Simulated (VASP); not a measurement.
Here is a VASP 6.6.1 calculation.

The input run.py:

```python
from ase.calculators.vasp import Vasp
from ase.dft.bandgap import bandgap
from ase.io import read

atoms = read('Ca2CuS2O2.cif')
calc = Vasp(
    directory='calc',
    xc='rpbe',
    pp='PBE',
    setups='minimal',
    prec='Accurate',
    encut=500,
    ediff=1e-06,
    ismear=0,
    sigma=0.1,
    lreal=False,
    lasph=True,
    nelm=80,
    algo='Normal',
    isif=2,
    lwave=False,
    lcharg=False,
    kpts=[7, 7, 4],
    gamma=True,
    nbands=34,
)
atoms.calc = calc

print('energy (eV):', atoms.get_potential_energy())
print('free energy (eV):', atoms.get_potential_energy(force_consistent=True))
print('forces (eV/A):')
print(atoms.get_forces())
print('stress (eV/A^3, Voigt):', atoms.get_stress())
print('Fermi level (eV):', calc.get_fermi_level())
gap, top, bottom = bandgap(calc)
print('band gap (eV):', gap, 'from (spin, k, band)', top, 'to', bottom)
```

Ca2CuS2O2.cif

```cif
data_Ca2CuS2O2
_cell_length_a 3.86249900
_cell_length_b 3.86249900
_cell_length_c 7.74547400
_cell_angle_alpha 90.00000000
_cell_angle_beta 90.00000000
_cell_angle_gamma 90.00000000
_space_group_name_H-M_alt 'P1'
_space_group_name_Hall 'P 1'
_space_group_IT_number 1
loop_
_space_group_symop_operation_xyz
'x,y,z'
loop_
_atom_site_label
_atom_site_type_symbol
_atom_site_symmetry_multiplicity
_atom_site_Wyckoff_symbol
_atom_site_fract_x
_atom_site_fract_y
_atom_site_fract_z
_atom_site_occupancy
Cu1 Cu 1 a 0.0000000000 0.0000000000 0.5000000000 1
Ca1 Ca 1 a 0.5000000000 0.5000000000 0.2918880000 1
Ca2 Ca 1 a 0.5000000000 0.5000000000 0.7081120000 1
S1 S 1 a 0.0000000000 0.0000000000 0.1383120000 1
S2 S 1 a 0.0000000000 0.0000000000 0.8616880000 1
O1 O 1 a 0.5000000000 0.0000000000 0.5000000000 1
O2 O 1 a 0.0000000000 0.5000000000 0.5000000000 1
```

Potentials or basis: VASP PAW PBE potentials, release 64 (Cu, Ca_pv, S, O).

Command:

```sh
$ python run.py
```

Question: Estimate the pressure.

Answer: 3.2 GPa.

Question: What does it give for the largest force?

Answer: 0.098 eV/Å.

Stress tensor (GPa, compression positive):
```
3.58 0.00 0.00
0.00 3.58 0.00
0.00 0.00 2.42
```

Caveat: the PAW data sets were made with another functional, which shifts forces and pressure a little; an odd number of electrons without spin polarisation forces a metal; a magnetic or distorted state may lie lower; the run has no spin polarisation; semilocal functionals often make such compounds metallic where correlation or magnetic order opens a gap, which also shifts bond lengths.

Time and hardware: the RPBE single point behind this (7 atoms in its input) took 2 min of wall time on one MPI rank of AMD EPYC 7R13 (Zen 3). The host was shared with other jobs, which can slow a run.
